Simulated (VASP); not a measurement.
# BaMn2P2: magnetic orders, part 2 of 2

Is BaMn2P2 a ferromagnet or an antiferromagnet at this level? The start is a cell from a database of measured crystal structures.

VASP 6.6.1, plane waves and PAW; the level of theory is named at each step.

So far. Step 2 (Magnetic order, 5 atoms, start order ferro): The largest moment at the end is 2.28 μB, and the moments of the cell sum to 4.43 μB.

**4. Magnetic order, 5 atoms, start order antiferro**

Level of this step: PBE, spin-polarised, from moments of both signs; plane waves and PAW (Ba_sv, Mn_pv, P) (VASP).

System of this step: BaMn2P2. It takes space group I4/mmm (No. 139, tetragonal). Conventional cell: a = 4.037 Å, b = 4.037 Å, c = 13.061 Å, α = 90.00°, β = 90.00°, γ = 90.00°. Ba has 8 P at 3.41 Å nearest. Nearest to Mn lie 4 P at 2.46 Å. Nearest to P lie 4 Mn at 2.46 Å and 4 Ba at 3.41 Å. Farther neighbours are not listed.

INCAR reads:

```
SYSTEM = BaMn2P2
PREC = Accurate
ENCUT = 350
EDIFF = 1E-06
NELM = 150
ISMEAR = -1
SIGMA = 0.05
LREAL = .FALSE.
ALGO = Normal
GGA = PE
NBANDS = 32
ISPIN = 2
MAGMOM = 0 3.5 -3.5 0 0
LASPH = .TRUE.
LMAXMIX = 4
LORBIT = 11
LWAVE = .FALSE.
LCHARG = .FALSE.
KPAR = 4
AMIX = 0.2
BMIX = 1E-04
AMIX_MAG = 0.8
BMIX_MAG = 1E-04
```

POSCAR reads:

```
BaMn2P2
1.0
   -2.0185000000      2.0185000000      6.5305000000
    2.0185000000     -2.0185000000      6.5305000000
    2.0185000000      2.0185000000     -6.5305000000
Ba Mn P
1 2 2
Direct
    0.0000000000      0.0000000000      0.0000000000
    0.7500000000      0.2500000000      0.5000000000
    0.2500000000      0.7500000000      0.5000000000
    0.3570000000      0.3570000000      0.0000000000
    0.6430000000      0.6430000000      0.0000000000
```

KPOINTS reads:

```
Automatic mesh
0
Gamma
16 16 16
0 0 0
```

PAW data sets: Ba_sv, Mn_pv and P (PBE family, release 64).

Run with:

```sh
> mpirun -np 4 vasp_std
```

Output:

```text
[... set-up lines as in an earlier step ...]
 entering main loop
       N       E                     dE             d eps       ncg     rms          rms(c)
DAV:   1     0.360303655853E+03    0.36030E+03   -0.19780E+04 50152   0.111E+03
DAV:   2    -0.133084930384E+02   -0.37361E+03   -0.35474E+03 48896   0.338E+02
DAV:   3    -0.381891209977E+02   -0.24881E+02   -0.24110E+02 57720   0.933E+01
DAV:   4    -0.389144678058E+02   -0.72535E+00   -0.72164E+00 59360   0.145E+01
[...]
DAV:  18    -0.344746578184E+02   -0.21839E-05   -0.77473E-06 47920   0.172E-02    0.141E-02
DAV:  19    -0.344746592262E+02   -0.14078E-05   -0.10263E-06 35304   0.650E-03    0.871E-03
DAV:  20    -0.344746595024E+02   -0.27620E-06   -0.13940E-06 39216   0.753E-03
   1 F= -.34474660E+02 E0= -.34473382E+02  d E =-.255552E-02  mag=    -0.0000
```

Run time: 21 min. Hardware: 4 MPI ranks of Intel Xeon Platinum 8488C (Sapphire Rapids), shared host; peak memory 4.7 GiB.

From OUTCAR (step 4):

```text
  Total       -2.3785966     -2.3785966     -2.1708923      0.0000000      0.0000000     -0.0000000
  in kB      -35.8069600    -35.8069600    -32.6802170      0.0000000      0.0000000     -0.0000000
  external PRESSURE =     -34.7647124 kB  Pullay stress =       0.0000000 kB

 POSITION                                       TOTAL-FORCE (eV/Angst)
 -----------------------------------------------------------------------------------
      0.00000      0.00000      0.00000         0.000000      0.000000      0.000000
     -0.00000      2.01850      3.26525         0.000000      0.000000      0.000000
      2.01850     -0.00000      3.26525         0.000000      0.000000      0.000000
      0.00000      0.00000      4.66278         0.000000      0.000000     -0.780518
      0.00000      0.00000      8.39822        -0.000000     -0.000000      0.780518
 -----------------------------------------------------------------------------------
    total drift:                                0.000000     -0.000000      0.000000

  FREE ENERGIE OF THE ION-ELECTRON SYSTEM (eV)
  ---------------------------------------------------
  free  energy   TOTEN  =       -34.4746595024 eV

  energy  without entropy=      -34.4721039793  energy(sigma->0) =      -34.47338174

 magnetization (x)
# of ion       s       p       d       tot
------------------------------------------
    1        0.000   0.000   0.000   0.000
    2        0.040   0.053   3.321   3.414
    3       -0.040  -0.053  -3.321  -3.414
    4        0.000   0.000   0.000   0.000
    5        0.000   0.000   0.000   0.000
--------------------------------------------------
tot          0.000   0.000   0.000   0.000

[... 2 parts as in an earlier step ...]

[... 1 further part left out ...]
[key lines of the parts left out:]
E-fermi :   5.6159
```

The gap is read on the k-mesh alone, so it is an upper bound where the band edges lie off the mesh. The gap is under twice the smearing width, so the edge states are partly filled and the run can't tell a small gap from a semimetal.

The largest moment at the end is 3.41 μB, and the moments of the cell sum to 0.00 μB.

**5. Magnetic order, 10 atoms, start order antiferro q=(0,0,1/2)**

System of this step: BaMn2P2. The structure is tetragonal, space group I4/mmm (No. 139). The conventional cell has a = 4.037 Å, b = 4.037 Å, c = 13.061 Å, α = 90.00°, β = 90.00°, γ = 90.00°. Nearest to Ba lie 8 P at 3.41 Å. Nearest to Mn lie 4 P at 2.46 Å. P has 4 Mn at 2.46 Å and 4 Ba at 3.41 Å nearest. Farther neighbours are not listed.

Edit INCAR of step 4 so:

```diff
@@ -10,5 +10,5 @@
 GGA = PE
-NBANDS = 32
+NBANDS = 61
 ISPIN = 2
-MAGMOM = 0 3.5 -3.5 0 0
+MAGMOM = 0 0 3.5 -3.5 3.5 -3.5 0 0 0 0
 LASPH = .TRUE.
```

POSCAR reads:

```
BaMn2P2
1.0
   -2.0185000000      2.0185000000      6.5305000000
    2.0185000000     -2.0185000000      6.5305000000
    4.0370000000      4.0370000000    -13.0610000000
Ba Mn P
2 4 4
Direct
    0.0000000000      0.0000000000      0.0000000000
    0.0000000000      0.0000000000      0.5000000000
    0.7500000000      0.2500000000      0.2500000000
    0.7500000000      0.2500000000      0.7500000000
    0.2500000000      0.7500000000      0.2500000000
    0.2500000000      0.7500000000      0.7500000000
    0.3570000000      0.3570000000      0.0000000000
    0.3570000000      0.3570000000      0.5000000000
    0.6430000000      0.6430000000      0.0000000000
    0.6430000000      0.6430000000      0.5000000000
```

KPOINTS reads:

```
Automatic mesh
0
Gamma
16 16 8
0 0 0
```

Run with:

```sh
> mpirun -np 4 vasp_std
```

Output:

```text
[banner, memory and clock lines left out]
running    4 mpi-ranks, on    1 nodes
[...]
LDA part: xc-table for (Slater+PW92), standard interpolation
 POSCAR, INCAR and KPOINTS ok, starting setup
[...]
entering main loop
       N       E                     dE             d eps       ncg     rms          rms(c)
DAV:   1     0.810217915828E+03    0.81022E+03   -0.38716E+04 92300   0.116E+03
DAV:   2     0.460727136457E+01   -0.80561E+03   -0.77020E+03 88818   0.361E+02
DAV:   3    -0.737444095704E+02   -0.78352E+02   -0.75675E+02110473   0.116E+02
DAV:   4    -0.770206533261E+02   -0.32762E+01   -0.32433E+01106264   0.204E+01
DAV:   5    -0.771550137865E+02   -0.13436E+00   -0.13420E+00123557   0.407E+00    0.299E+01
DAV:   6    -0.732820676531E+02    0.38729E+01   -0.10449E+02104674   0.493E+01    0.245E+01
DAV:   7    -0.682961456656E+02    0.49859E+01   -0.19933E+01104881   0.300E+01    0.122E+01
 hard stop encountered!  aborting job ...
|                                                                             |
|           W    W    AA    RRRRR   N    N  II  N    N   GGGG   !!!           |
|           W    W   A  A   R    R  NN   N  II  NN   N  G    G  !!!           |
|           W    W  A    A  R    R  N N  N  II  N N  N  G       !!!           |
|           W WW W  AAAAAA  RRRRR   N  N N  II  N  N N  G  GGG   !            |
|           WW  WW  A    A  R   R   N   NN  II  N   NN  G    G                |
|           W    W  A    A  R    R  N    N  II  N    N   GGGG   !!!           |
|                                                                             |
|     The electronic self-consistency was not achieved in the given           |
|     number of steps (NELM). The forces and other quantities evaluated       |
|     might not be reliable so examine the results carefully. If you find     |
|     spurious results, we suggest increasing NELM, if you were close to      |
|     convergence or switching to a different ALGO or adjusting the           |
|     density mixing parameters otherwise.                                    |
|                                                                             |

 soft stop encountered!  aborting job ...
```

It took 26 min on 4 MPI ranks.

The run was stopped at its time limit, and its numbers are not used.

**6. Spin-orbit coupling**

This step: PBE, spin-orbit coupling, spin-polarised from an antiferromagnetic start; plane waves and PAW (Ba_sv, Mn_pv, P) (VASP 6.6.1).

System of this step: BaMn2P2. It takes space group I4/mmm (No. 139, tetragonal). Conventional cell: a = 4.037 Å, b = 4.037 Å, c = 13.061 Å, α = 90.00°, β = 90.00°, γ = 90.00°. Nearest to Ba lie 8 P at 3.41 Å. Nearest to Mn lie 4 P at 2.46 Å. Nearest to P lie 4 Mn at 2.46 Å and 4 Ba at 3.41 Å. Farther neighbours are not listed.

SAXIS turns the moments; symmetry is off, so that every direction uses the same k-points.

INCAR reads:

```
SYSTEM = BaMn2P2
PREC = Accurate
ENCUT = 350
EDIFF = 1E-07
NELM = 150
ISMEAR = -1
SIGMA = 0.05
LREAL = .FALSE.
ALGO = Normal
GGA = PE
LNONCOLLINEAR = .TRUE.
MAGMOM = 0 0 0 0 0 3.414 0 0 -3.414 0 0 0 0 0 0
NBANDS = 58
GGA_COMPAT = .FALSE.
LASPH = .TRUE.
LSORBIT = .TRUE.
LORBMOM = .TRUE.
ISYM = -1
LMAXMIX = 4
LORBIT = 11
LWAVE = .FALSE.
LCHARG = .FALSE.
KPAR = 4
AMIX = 0.2
BMIX = 1E-04
AMIX_MAG = 0.8
BMIX_MAG = 1E-04
SAXIS = 0 0 1
ISIF = 0
```

POSCAR reads:

```
BaMn2P2
1.0
   -2.0185000000      2.0185000000      6.5305000000
    2.0185000000     -2.0185000000      6.5305000000
    2.0185000000      2.0185000000     -6.5305000000
Ba Mn P
1 2 2
Direct
    0.0000000000      0.0000000000      0.0000000000
    0.7500000000      0.2500000000      0.5000000000
    0.2500000000      0.7500000000      0.5000000000
    0.3570000000      0.3570000000      0.0000000000
    0.6430000000      0.6430000000      0.0000000000
```

KPOINTS reads:

```
Automatic mesh
0
Gamma
12 12 12
0 0 0
```

Run with:

```sh
> mpirun -np 4 vasp_ncl
```

Output:

```text
[... set-up lines as in an earlier step ...]
 entering main loop
       N       E                     dE             d eps       ncg     rms          rms(c)
DAV:   1     0.408384208288E+03    0.40838E+03   -0.19518E+04229080   0.122E+03
```

Run time: 12 min. Hardware: 4 MPI ranks.

The run was stopped at its time limit, and its numbers are not used.

**7. Summary**

This step: collinear magnetic orders, PBE; plane waves and PAW (VASP 6.6.1).

This step runs nothing: it gathers the runs above.

Numbers from this step:

* mean moment in the lowest run: 3.414 μB

Orders, by row:

```csv
order,signs,energy above the lowest (meV/magnetic atom),total moment (μB),mean moment on carriers (μB),gap on the mesh (eV),"signs at the end, of the atoms given a moment"
ferro,++,370.3,4.433,2.282,0,++
antiferro,+-,0,0,3.414,0.0947,+-
```

**8. Summary of results**

```
lowest order                  : antiferro
mean moment in the lowest run : 3.41 μB
```

In words: The lowest run started as antiferro and holds 3.41 μB on average over the atoms that were given a moment; the next state, from ferro, lies 370.3 meV a magnetic atom higher. The runs hold very different moments, so the differences mix spin states with orders. It ends with the signs +- and a net moment of 0.00 μB a cell: opposed moments that cancel. The cell was not relaxed for each state; their pressures run from -10.3 to -3.5 GPa, which can move the order. Only these collinear orders were tried, and their comparison leaves spin-orbit coupling out.

[Lines on the potential files, build, host, timing and source positions are cut from VASP's logs without a mark.]

[Logs are printed without paths, hosts, clocks, repeated set-up lines and the standing remarks that a program may print on its own settings, such as how far it seeks lower states.]

[Hosts, paths, dates, database ids (printed as entryN), source tags and the programs' standing remarks are cut or masked in the printed files.]

[Runs that stopped without an error message from VASP are left out.]

[In band tables of VASP the shares of atoms and orbitals are scaled to a sum of 1 inside the atoms' spheres.]
